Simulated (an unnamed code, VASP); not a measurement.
# LaCrGe3 in two plane-wave programs, part 2 of 3

Aim: how closely do two programs agree when they are given the same cell, functional and k mesh?

VASP 6.6.1 and the unnamed code.

So far. Step 2 (VASP: single point, PBEsol): The run ends at a pressure of -4.59 GPa, with forces up to 0.37 eV/Å.

In doubt: warnings of the run leave room for a lower electronic state (steps 5, 6), so energies may not be the lowest and differences between runs may mislead.

## 3. The unnamed code: single point, PBEsol

Level of this step: the unnamed code beside VASP: Kohn-Sham DFT, plane waves, PBEsol (unnamed code).

The unnamed code runs on its default PAW (the set named soft_2) files.

The same cell, functional, mesh and smearing now go to the unnamed code, which takes its cutoff from its data sets.

Input file input.yaml:

```yaml
crystal:
  lattice:
    - [6.2004, 0.0, 0.0]
    - [-3.1002, 5.3697039136, 0.0]
    - [0.0, 0.0, 5.766]
  atoms:
    - { symbol: La, position: [0.6666666667, 0.3333333333, 0.25] }
    - { symbol: La, position: [0.3333333333, 0.6666666667, 0.75] }
    - { symbol: Ge, position: [0.3866999999, 0.1933499999, 0.75] }
    - { symbol: Ge, position: [0.1933499999, 0.8066500001, 0.25] }
    - { symbol: Ge, position: [0.8066500001, 0.6133000001, 0.75] }
    - { symbol: Ge, position: [0.6133000001, 0.8066500001, 0.25] }
    - { symbol: Ge, position: [0.8066500001, 0.1933499999, 0.75] }
    - { symbol: Ge, position: [0.1933499999, 0.3866999999, 0.25] }
    - { symbol: Cr, position: [0.0, 0.0, 0.5], spin: 3.0 }
    - { symbol: Cr, position: [0.0, 0.0, 0.0], spin: 3.0 }
hamiltonian:
  xc: pbesol
  pseudopotentials: { kind: paw }
magnetization:
  spin_polarized: true
kpoints:
  mp_grid: { grid: [6, 6, 6] }
scf:
  occupations: { method: methfessel_paxton, width: 0.15 }
  n_extra_bands: 11
output:
  forces: true
  stress: true
  eigenvalues: true
```

On the command line:

```sh
dft run input.yaml --threads 4 --pin off --max-ram 9216MiB --backend cpu --events-out ev --progress --plain --runs-dir out
```

Numbers of over 12 decimals in the logs are rounded to 6 here.

The program printed:

```text
Warning: the band count 78 (scf.n_extra_bands) hosts the net moment |M| = 6.0000 μB (N_el = 134) but caps the reachable moment at 2·n_bands − N_el = 22.0000 μB, below the 84 bands that the automatic rule leaves for it — a moment growing past the seed, or the majority channel's smearing tail, pins there with fewer empty majority states than that count leaves; raise or omit scf.n_extra_bands unless the cap is intended
scf.n_extra_bands = 11 over 67 filled bands (N_el = 134.0): the run solves 78 bands
Engine: dft, aarch64-unknown-linux-gnu
Pseudopotentials: kind: paw
Pseudopotential: La, paw, valence charge 11, recommended cutoff 420 eV (normal), La.paw
Pseudopotential: Ge, paw, valence charge 14, recommended cutoff 420 eV (normal), Ge.paw
Pseudopotential: Cr, paw, valence charge 14, recommended cutoff 420 eV (normal), Cr.paw
Functional definition: PBEsol
  exchange = pbesol_x
  correlation = pbesol_c
Crystal: 10 atoms, lattice volume = 191.975 Å³
Basis set: ecut = 420 eV, 3769 PW (Γ), exchange–correlation on 90×90×80 points (8 copies of the dense FFT grid, shifted against one another)
Bands: 78, of which v1, the nominal top of the filled ones, is band 67 counted from 1 (66 counted from 0)
Symmetry: 24 space group operations
Space group: P63/mmc (ITA 194), of the structure as read, at distance tolerance 5.8e-5 Å
Magnetic group: BNS 194.263 (UNI 1493), of the structure as read, at distance tolerance 5.8e-5 Å
k-points: 28 of 216
Non-local potential: La, projectors of the file, l = 0: 3, l = 1: 2, l = 2: 2, l = 3: 3
Non-local potential: Ge, projectors of the file, l = 0: 2, l = 1: 2, l = 2: 3, l = 3: 1
Non-local potential: Cr, projectors of the file, l = 0: 3, l = 1: 2, l = 2: 3, l = 3: 1
PAW form: soft (Blöchl's): semilocal exchange-correlation on the pseudo side does not see the compensation charge
PAW frozen core: La, regenerated for the run's functional, and the local potential with it (the file was generated under x = pbe(κ = 0.804, μ = 0.219515), c = pbe(β = 0.066725))
PAW frozen core: Ge, regenerated for the run's functional, and the local potential with it (the file was generated under x = pbe(κ = 0.804, μ = 0.219515), c = pbe(β = 0.066725))
PAW frozen core: Cr, regenerated for the run's functional, and the local potential with it (the file was generated under x = pbe(κ = 0.804, μ = 0.219515), c = pbe(β = 0.066725))
PAW one-centre angular grid: La, 590 points (default); XC on 64 Gauss nodes
PAW one-centre angular grid: Ge, 590 points (default); XC on 64 Gauss nodes
PAW one-centre angular grid: Cr, 590 points (default); XC on 64 Gauss nodes
Initial density: superposition of atomic densities (chi_scale 0.1, normalization cell, long waves kept (reshape's long-wave potential 0.00 eV rms))
Starting moments: Σ|m| = 6 μB on 2 of 10 sites
Initial wavefunctions: pseudopotential atomic-orbital guess
Functional: x = pbesol(κ = 0.804, μ = 0.123457), c = pbesol(β = 0.046)
SCF iter   1: F=—  HF=-44527.079632 eV  |F-HF|=—  |Δ(HF+E_count)|=         —  Δρ=1.80e-1 (↑1.80e-1 ↓5.77e-2)  dr2=1.93e2  dr2_m=7.51e0  M=1.666 μB ∫|m|=2.301 μB  β_m=0.30  ethr=3.10e-3  ⟨swp⟩=5.0  Hψ=13875  notcnv=0
Mixer restart at iter 1: flushing history
preconditioner: auto → Kerker (q_TF=auto, 2.570 Å⁻¹)  [metal: Δε(μ)=0.029 eV  Ē_g=16.332 eV  σ=0.150 eV  W_gap=0.11  n_scr=58 (ndim 8)  ℏωp=28.6 eV  f_vac=0.000  D(μ)=7.21/eV (n_scr^D=70)]
spin=Collinear: Kerker preconditioning applied to the charge; magnetization (m = ρ↑ − ρ↓) channel mixes plain (no charge-response kernel on spin).
SCF iter   2: F=—  HF=-44545.186850 eV  |F-HF|=—  |Δ(HF+E_count)|=    1.81e1  Δρ=2.36e-2 (↑2.36e-2 ↓2.36e-2)  dr2=2.00e0  dr2_m=2.00e-1  M=2.909 μB ∫|m|=4.151 μB  β_m=0.29  ethr=3.10e-3  ⟨swp⟩=7.8  Hψ=19717  notcnv=0  defer=29
SCF iter   3: F=—  HF=-44545.657403 eV  |F-HF|=—  |Δ(HF+E_count)|=   4.71e-1  Δρ=1.78e-2 (↑1.71e-2 ↓1.78e-2)  dr2=9.98e-1  dr2_m=1.78e-1  M=2.748 μB ∫|m|=3.975 μB  β_m=0.65  ethr=1.49e-3  ⟨swp⟩=3.2  Hψ=9583  notcnv=0  defer=109
SCF iter   4: F=—  HF=-44546.733762 eV  |F-HF|=—  |Δ(HF+E_count)|=    1.08e0  Δρ=8.83e-3 (↑8.83e-3 ↓7.18e-3)  dr2=7.91e-1  dr2_m=3.48e-3  M=2.671 μB ∫|m|=3.921 μB  β_m=0.65  ethr=7.45e-4  ⟨swp⟩=4.3  Hψ=9285  notcnv=0  defer=129
SCF iter   5: F=—  HF=-44546.907120 eV  |F-HF|=—  |Δ(HF+E_count)|=   1.73e-1  Δρ=4.12e-3 (↑4.12e-3 ↓3.29e-3)  dr2=2.84e-1  dr2_m=1.10e-3  M=2.639 μB ∫|m|=3.878 μB  β_m=0.70  ethr=5.91e-4  ⟨swp⟩=2.9  Hψ=6259  notcnv=0  defer=155
SCF iter   6: F=—  HF=-44546.914773 eV  |F-HF|=—  |Δ(HF+E_count)|=   7.65e-3  Δρ=2.12e-3 (↑2.12e-3 ↓1.35e-3)  dr2=6.80e-2  dr2_m=8.13e-4  M=2.645 μB ∫|m|=3.894 μB  β_m=0.85  ethr=2.12e-4  ⟨swp⟩=2.5  Hψ=5829  notcnv=0  defer=158
SCF iter   7: F=—  HF=-44546.907330 eV  |F-HF|=—  |Δ(HF+E_count)|=   7.44e-3  Δρ=1.39e-3 (↑1.39e-3 ↓7.10e-4)  dr2=8.05e-3  dr2_m=1.17e-3  M=2.660 μB ∫|m|=3.937 μB  β_m=0.71  ethr=5.08e-5  ⟨swp⟩=3.5  Hψ=8631  notcnv=0  defer=166
SCF iter   8: F=—  HF=-44546.903566 eV  |F-HF|=—  |Δ(HF+E_count)|=   3.76e-3  Δρ=6.13e-4 (↑6.13e-4 ↓3.37e-4)  dr2=4.98e-4  dr2_m=3.43e-4  M=2.663 μB ∫|m|=3.956 μB  β_m=0.86  ethr=6.01e-6  ⟨swp⟩=2.0  Hψ=7629  notcnv=0  defer=166
SCF iter   9: F=—  HF=-44546.903493 eV  |F-HF|=—  |Δ(HF+E_count)|=   7.27e-5  Δρ=5.09e-4 (↑5.09e-4 ↓2.45e-4)  dr2=1.16e-3  dr2_m=3.22e-5  M=2.671 μB ∫|m|=3.980 μB  β_m=0.86  ethr=3.72e-7  ⟨swp⟩=2.1  Hψ=8192  notcnv=0  defer=166
SCF iter  10: F=—  HF=-44546.903680 eV  |F-HF|=—  |Δ(HF+E_count)|=   1.87e-4  Δρ=1.03e-4 (↑1.03e-4 ↓7.67e-5)  dr2=3.84e-6  dr2_m=1.35e-5  M=2.670 μB ∫|m|=3.981 μB  β_m=0.93  ethr=3.72e-7  ⟨swp⟩=2.7  Hψ=8295  notcnv=0  defer=166
SCF iter  11: F=—  HF=-44546.879548 eV  |F-HF|=—  |Δ(HF+E_count)|=         —  Δρ=3.01e-4 (↑3.01e-4 ↓1.76e-4)  dr2=4.27e-5  dr2_m=9.61e-5  M=2.639 μB ∫|m|=3.986 μB  β_m=0.93  ethr=2.87e-9  ⟨swp⟩=2.6  Hψ=8423  notcnv=0  defer=166
Mixer restart at iter 11: flushing history
iteration 11: the input's own smearing fills from here on; a Gaussian of 0.15 eV has filled iterations ahead of it
SCF iter  12: F=—  HF=-44546.879633 eV  |F-HF|=—  |Δ(HF+E_count)|=   8.42e-5  S|Δr|=    0.00e0  Δρ=3.06e-4 (↑1.67e-4 ↓3.06e-4)  dr2=6.47e-4  dr2_m=9.96e-6  M=2.635 μB ∫|m|=3.980 μB  β_m=0.68  ethr=2.87e-9  ⟨swp⟩=3.6  Hψ=9031  notcnv=0  defer=166  recentre
SCF iter  13: F=—  HF=-44546.879629 eV  |F-HF|=—  |Δ(HF+E_count)|=   3.10e-6  S|Δr|=    0.00e0  Δρ=4.00e-4 (↑4.00e-4 ↓9.13e-5)  dr2=6.08e-4  dr2_m=4.72e-5  M=2.633 μB ∫|m|=3.978 μB  β_m=0.49  ethr=2.87e-9  ⟨swp⟩=4.1  Hψ=9215  notcnv=0  defer=165
SCF iter  14: F=—  HF=-44546.879598 eV  |F-HF|=—  |Δ(HF+E_count)|=   3.17e-5  S|Δr|=    0.00e0  Δρ=5.73e-5 (↑4.56e-5 ↓5.73e-5)  dr2=1.47e-6  dr2_m=4.61e-6  M=2.631 μB ∫|m|=3.973 μB  β_m=0.81  ethr=2.87e-9  ⟨swp⟩=3.5  Hψ=8838  notcnv=0  defer=165
SCF iter  15: F=—  HF=-44546.879601 eV  |F-HF|=—  |Δ(HF+E_count)|=   3.20e-6  S|Δr|=    0.00e0  Δρ=6.51e-6 (↑4.24e-6 ↓6.51e-6)  dr2=5.50e-8  dr2_m=4.03e-8  M=2.629 μB ∫|m|=3.966 μB  β_m=0.81  ethr=7.46e-11  ⟨swp⟩=12.1  Hψ=27197  notcnv=0
SCF iter  16: F=-44546.879601 eV  HF=-44546.879601 eV  |F-HF|=3.39e-8  |Δ(HF+E_count)|=   2.76e-8  S|Δr|=    0.00e0  Δρ=2.08e-6 (↑2.08e-6 ↓1.89e-6)  dr2=7.95e-9  dr2_m=3.74e-9  M=2.629 μB ∫|m|=3.966 μB  ethr=4.10e-11  ⟨swp⟩=4.0  Hψ=13989  notcnv=0
SCF 1 converged in 16 iterations: F = -44546.879601 eV  dr2 = 7.95e-9
  greatest PAW one-centre occupation: 1.000 electrons in one spin orbital (limit 2), on the Cr atom at site 9 (counted from 0), in its partial waves of l = 0
this state was not tested for a lower state beside it, because cold or Methfessel-Paxton smearing, or corrected tetrahedra, fill the levels in a way that the test cannot read (fill_not_monotonic; see scf.lower_state_search)
SCF converged after 16 iterations
Magnetization: 2.6290 μB (68.3145 up, 65.6855 down)
Absolute magnetization: 3.9663 μB (∫|ρ↑−ρ↓|, with the PAW one-centre terms)
Spin contamination: 0.2593 ħ² per cell (⟨S²⟩ above its minimum at these occupations)
Per-site moments (μB) at R_I (Å): [(-0.060730, 1.284284), (-0.060730, 1.284284), (-0.035767, 1.042706), (-0.035767, 1.042706), (-0.035767, 1.042706), (-0.035767, 1.042706), (-0.035767, 1.042706), (-0.035767, 1.042706), (1.491358, 1.042706), (1.491358, 1.042706)]
Free energy (F): -44546.879601 eV
Harris-Foulkes:  -44546.879601 eV  (|F-HF|=3.39e-8)
Internal energy: -44546.874188 eV  (E = F + TS)
E sigma→0 (E₀):  -44546.878248 eV
Entropy (-TS):   -0.005413 eV (-0.541 meV/atom)
Fermi energy:    13.277546 eV
--- Per-component energies (eV) ---
  E_band       = -1001.242056
  E_kinetic    = 1744.629157
  E_local      = -17586.616806  (includes V_loc(G=0)·N_el)
  E_nonlocal   = 2879.285338
  E_hartree    = 7747.356615
  E_xc         = -1007.396583
  E_vxc        = -1042.866823  (∫ρ·V_xc dr)
  E_paw        = -24869.584119  (= ΣΔE_a)
  E_vpaw       = -2490.398887  (= ΣTr[D̂ρ^β])
  E_aug_tail   = 0.002589  (compensation charges beyond the density's cutoff)
  E_ewald      = -13460.717014
  E_core_change = 6.166635  (= ΣΔE_core)
  E_smearing   = -0.005413  (= −TS)
  E_closure    = 0.000000  (closes the sum)
  Σ components = -44546.879601   (vs F -44546.879601, Δ=0.00e0)
--- Forces (eV/Å), atoms counted from 1 ---
  atom   1  La     0.00000000     0.00000000     0.00000000
  atom   2  La    -0.00000000    -0.00000000     0.00000000
  atom   3  Ge    -0.31826171    -0.18374848     0.00000000
  atom   4  Ge    -0.31826171     0.18374848     0.00000000
  atom   5  Ge     0.00000000     0.36749697     0.00000000
  atom   6  Ge     0.31826171     0.18374848     0.00000000
  atom   7  Ge     0.31826171    -0.18374848     0.00000000
  atom   8  Ge     0.00000000    -0.36749697     0.00000000
  atom   9  Cr     0.00000000    -0.00000000     0.00000000
  atom  10  Cr    -0.00000000    -0.00000000     0.00000000
  max |Σ_I F_I| component: 1.62e-16 eV/Å
--- Stress (GPa, compression-positive) ---
       -4.147177       0.000000       0.000000
        0.000000      -4.147177       0.000000
        0.000000       0.000000      -4.253256
  P = ⅓ Tr σ = -4.1825 GPa (-41.825 kbar)
--- Band table (eV; the first three rows and the last of 56) ---
  k-point 0 ↑: bands = [... 63 lower, 11.5310, 12.2573, 12.2573, 12.7045, 12.7045, 13.5068, 13.5266, 13.5266, ... 7 higher]
  k-point 1 ↑: bands = [... 63 lower, 11.6631, 12.4111, 12.4111, 12.7533, 12.7533, 12.7813, 13.6400, 13.6400, ... 7 higher]
  k-point 2 ↑: bands = [... 63 lower, 11.7827, 12.3973, 12.6810, 12.6810, 12.8465, 12.8465, 13.3003, 14.1186, ... 7 higher]
  k-point 27 ↓: bands = [... 63 lower, 11.8543, 12.7861, 12.7861, 13.2362, 13.2362, 13.8042, 13.8042, 14.4443, ... 7 higher]
```

Elapsed: 39 s, on 4 threads of Arm Neoverse V2, shared host; peak memory 1.2 GiB; 2.2 min of CPU time.

The run ends at a pressure of -4.18 GPa, with forces up to 0.37 eV/Å.

## 4. Side by side

Known differences besides the PAW data sets themselves: the data sets hold 134 valence electrons in the unnamed code (default PAW (the set named soft_2) files) and 130 in VASP; the cutoff is 420 eV in the unnamed code and 400 eV in VASP; the unnamed code makes its cores anew for this functional, VASP keeps those of its PBE data sets; VASP leaves aspherical gradient terms in its spheres out (LASPH is not set), the unnamed code keeps them; site moments are counted in spheres of each program's own size. Total energies have different zeros and are not compared.

Compared:

```csv
quantity,unnamed code,VASP,difference
pressure (GPa),-4.18,-4.59,+0.40
total moment (μB),2.63,2.66,-0.03
moment on Cr10 (μB),1.49,1.58,-0.09
moment on Cr9 (μB),1.49,1.58,-0.09
moment on La1 (μB),-0.06,-0.07,+0.01
moment on La2 (μB),-0.06,-0.07,+0.01
```

Forces (eV/Å; atoms numbered as in POSCAR):

| atom | unnamed code x, y, z | VASP x, y, z |
| --- | --- | --- |
| La1 | 0.000, 0.000, 0.000 | 0.000, 0.000, 0.000 |
| La2 | 0.000, 0.000, 0.000 | 0.000, 0.000, 0.000 |
| Ge3 | -0.318, -0.184, 0.000 | -0.318, -0.184, 0.000 |
| Ge4 | -0.318, 0.184, 0.000 | -0.318, 0.184, 0.000 |
| Ge5 | 0.000, 0.367, 0.000 | 0.000, 0.368, 0.000 |
| Ge6 | 0.318, 0.184, 0.000 | 0.318, 0.184, 0.000 |
| Ge7 | 0.318, -0.184, 0.000 | 0.318, -0.184, 0.000 |
| Ge8 | 0.000, -0.367, 0.000 | 0.000, -0.368, 0.000 |
| Cr9 | 0.000, 0.000, 0.000 | 0.000, 0.000, 0.000 |
| Cr10 | 0.000, 0.000, 0.000 | 0.000, 0.000, 0.000 |

The forces differ by 0.1 meV/Å r.m.s., which is 0.0 % of the r.m.s. force of 0.16 eV/Å (both taken over all components).

## 5. The unnamed code: single point, r2SCAN

With cell and atoms fixed, the geometry can't cause a difference; cores, projectors, grids and the points listed under the comparison can.

input.yaml, as its differences from that of step 3:

```diff
@@ -17,3 +17,3 @@
 hamiltonian:
-  xc: pbesol
+  xc: r2scan
   pseudopotentials: { kind: paw }
```

The program printed:

```text
[...]
Crystal: 10 atoms, lattice volume = 191.975 Å³
Basis set: ecut = 500 eV, 4917 PW (Γ), exchange–correlation on 192×192×180 points (64 copies of the dense FFT grid, shifted against one another)
Bands: 78, of which v1, the nominal top of the filled ones, is band 67 counted from 1 (66 counted from 0)
[...]
k-point 1 ↑: bands = [... 63 lower, 11.5640, 12.1623, 12.1623, 12.2792, 12.2792, 12.8914, 13.7035, 13.7638, ... 7 higher]
  k-point 2 ↑: bands = [... 63 lower, 11.5954, 12.3340, 12.3819, 12.3819, 12.4125, 12.4125, 13.1875, 14.4033, ... 7 higher]
  k-point 27 ↓: bands = [... 63 lower, 12.0701, 13.3204, 13.3204, 13.6122, 13.6122, 14.1500, 14.1500, 15.2075, ... 7 higher]
[key lines of the parts left out:]
SCF converged after 21 iterations
Magnetization: 3.6693 μB (68.8347 up, 65.1653 down)
Free energy (F): -45117.002386 eV
Fermi energy:    13.567359 eV
P = ⅓ Tr σ = 0.7267 GPa (7.267 kbar)
```

It took 4.5 min on 4 threads; peak memory 3.2 GiB.

The run ends at a pressure of 0.73 GPa, with forces up to 0.12 eV/Å.

## 6. VASP: single point, r2SCAN

The same cell, functional, mesh and smearing now go to VASP, with its own data sets and cutoff.

Input file INCAR:

```
SYSTEM = LaCrGe3
PREC = Accurate
ENCUT = 400
EDIFF = 1E-06
NELM = 150
ISMEAR = 1
SIGMA = 0.15
LREAL = .FALSE.
ALGO = Normal
METAGGA = R2SCAN
LASPH = .TRUE.
NBANDS = 85
ISPIN = 2
MAGMOM = 0 0 0 0 0 0 0 0 3 3
LMAXMIX = 6
AMIX = 0.2
BMIX = 1E-04
AMIX_MAG = 0.8
BMIX_MAG = 1E-04
LORBIT = 11
LWAVE = .FALSE.
LCHARG = .FALSE.
KPAR = 8
```

Input file POSCAR:

```
LaCrGe3
1.0
    6.2004000000      0.0000000000      0.0000000000
   -3.1002000000      5.3697039136      0.0000000000
    0.0000000000      0.0000000000      5.7660000000
La Ge Cr
2 6 2
Direct
    0.6666666667      0.3333333333      0.2500000000
    0.3333333333      0.6666666667      0.7500000000
    0.3866999999      0.1933499999      0.7500000000
    0.1933499999      0.8066500001      0.2500000000
    0.8066500001      0.6133000001      0.7500000000
    0.6133000001      0.8066500001      0.2500000000
    0.8066500001      0.1933499999      0.7500000000
    0.1933499999      0.3866999999      0.2500000000
    0.0000000000      0.0000000000      0.5000000000
    0.0000000000      0.0000000000      0.0000000000
```

Input file KPOINTS:

```
Automatic mesh
0
Gamma
6 6 6
0 0 0
```

The projector-augmented-wave data sets are La, Ge_d and Cr_pv (PBE family, release 64).

On the command line:

```sh
mpirun -np 8 vasp_std
```

The program printed:

```text
[banner, memory and clock lines left out]
running    8 mpi-ranks, on    1 nodes
[...]
[... a notice as in an earlier step ...]

 [... a notice as in an earlier step ...]

 LDA part: xc-table for (None), standard interpolation
 POSCAR, INCAR and KPOINTS ok, starting setup
[...]
entering main loop
       N       E                     dE             d eps       ncg     rms          rms(c)
DAV:   1     0.152847102350E+04    0.15285E+04   -0.45152E+04 11002   0.329E+03
DAV:   2     0.269282481467E+03   -0.12592E+04   -0.11590E+04  9560   0.894E+02
DAV:   3    -0.130189688219E+03   -0.39947E+03   -0.37067E+03  9656   0.286E+02
DAV:   4    -0.195503509486E+03   -0.65314E+02   -0.61495E+02 13391   0.110E+02
[...]
DAV:  20    -0.177666819927E+03    0.16294E-04   -0.12401E-05 13592   0.140E-02    0.862E-03
DAV:  21    -0.177666823364E+03   -0.34365E-05   -0.10901E-06  8734   0.786E-03    0.405E-03
DAV:  22    -0.177666823634E+03   -0.27050E-06   -0.84015E-07  8438   0.623E-03
   1 F= -.17766682E+03 E0= -.17766577E+03  d E =-.314907E-02  mag=     3.7360
```

OUTCAR, selected parts (step 6):

```text
  Total       -0.6012576     -0.6012576      2.4502697      0.0000000     -0.0000000      0.0000000
  in kB       -5.0179515     -5.0179515     20.4493635      0.0000000     -0.0000000      0.0000000
  external PRESSURE =       3.4711535 kB  Pullay stress =       0.0000000 kB

 POSITION                                       TOTAL-FORCE (eV/Angst)
 -----------------------------------------------------------------------------------
      3.10020      1.78990      1.44150        -0.000000     -0.000000      0.000000
     -0.00000      3.57980      4.32450        -0.000000     -0.000000      0.000000
      1.79827      1.03823      4.32450         0.111041      0.064110     -0.000000
     -1.30193      4.33147      1.44150         0.111041     -0.064110      0.000000
      3.10020      3.29324      4.32450        -0.000000     -0.128220      0.000000
      1.30193      4.33147      1.44150        -0.111041     -0.064110      0.000000
      4.40213      1.03823      4.32450        -0.111041      0.064110     -0.000000
     -0.00000      2.07646      1.44150         0.000000      0.128220     -0.000000
      0.00000      0.00000      2.88300        -0.000000     -0.000000      0.000000
      0.00000      0.00000      0.00000        -0.000000     -0.000000      0.000000
 -----------------------------------------------------------------------------------
    total drift:                               -0.000000      0.000000      0.000000

  FREE ENERGIE OF THE ION-ELECTRON SYSTEM (eV)
  ---------------------------------------------------
  free  energy   TOTEN  =      -177.6668236341 eV

  energy  without entropy=     -177.6636745627  energy(sigma->0) =     -177.66577394

 magnetization (x)
# of ion       s       p       d       f       tot
--------------------------------------------------
    1       -0.003  -0.007  -0.058  -0.028  -0.096
    2       -0.003  -0.007  -0.058  -0.028  -0.096
    3       -0.016  -0.079   0.007   0.000  -0.089
    4       -0.016  -0.079   0.007   0.000  -0.089
    5       -0.016  -0.079   0.007   0.000  -0.089
    6       -0.016  -0.079   0.007   0.000  -0.089
    7       -0.016  -0.079   0.007   0.000  -0.089
    8       -0.016  -0.079   0.007   0.000  -0.089
    9        0.027   0.030   2.314   0.000   2.371
   10        0.027   0.030   2.314   0.000   2.371
--------------------------------------------------
tot         -0.050  -0.431   4.552  -0.055   4.016

[... 2 parts as in an earlier step ...]

[... 1 further part left out ...]
[key lines of the parts left out:]
E-fermi :   8.7871
```

The run ends at a pressure of 0.35 GPa, with forces up to 0.13 eV/Å.

## 7. Differences

What differs besides the data sets and the points named for the pairs above, as far as they apply: VASP keeps PBE cores, the unnamed code makes them for the functional; the cutoff is 500 eV in the unnamed code and 400 eV in VASP. Total energies have different zeros and are not compared.

The two programs side by side:

| quantity | unnamed code | VASP | difference |
| --- | --- | --- | --- |
| pressure (GPa) | 0.73 | 0.35 | +0.38 |
| total moment (μB) | 3.67 | 3.74 | -0.07 |
| moment on Cr10 (μB) | 2.24 | 2.37 | -0.13 |
| moment on Cr9 (μB) | 2.24 | 2.37 | -0.13 |
| moment on La1 (μB) | -0.09 | -0.10 | +0.01 |
| moment on La2 (μB) | -0.09 | -0.10 | +0.01 |
| moment on Ge5 (μB) | -0.07 | -0.09 | +0.01 |
| moment on Ge6 (μB) | -0.07 | -0.09 | +0.01 |
| moment on Ge3 (μB) | -0.07 | -0.09 | +0.01 |
| moment on Ge4 (μB) | -0.07 | -0.09 | +0.01 |

Forces (eV/Å; atoms numbered as in POSCAR):

```
atom        unnamed x, y, z           VASP x, y, z
 La1    0.000, 0.000, 0.000    0.000, 0.000, 0.000
 La2    0.000, 0.000, 0.000    0.000, 0.000, 0.000
 Ge3    0.107, 0.062, 0.000    0.111, 0.064, 0.000
 Ge4   0.107, -0.062, 0.000   0.111, -0.064, 0.000
 Ge5   0.000, -0.124, 0.000   0.000, -0.128, 0.000
 Ge6  -0.107, -0.062, 0.000  -0.111, -0.064, 0.000
 Ge7   -0.107, 0.062, 0.000   -0.111, 0.064, 0.000
 Ge8    0.000, 0.124, 0.000    0.000, 0.128, 0.000
 Cr9    0.000, 0.000, 0.000    0.000, 0.000, 0.000
Cr10    0.000, 0.000, 0.000    0.000, 0.000, 0.000
```

The forces differ by 1.9 meV/Å r.m.s., which is 3.4 % of the r.m.s. force of 0.06 eV/Å (both taken over all components). The unnamed code's pressure holds a Pulay correction of 0.06 GPa; VASP's holds none.

[end of part 2 of 3]

[Lines on the potential files, build, host, timing and source positions are cut from VASP's logs without a mark.]

[Logs are printed without paths, hosts, clocks, repeated set-up lines and the standing remarks that a program may print on its own settings, such as how far it seeks lower states.]

[Hosts, paths, dates, database ids (printed as entryN), source tags and the programs' standing remarks are cut or masked in the printed files.]
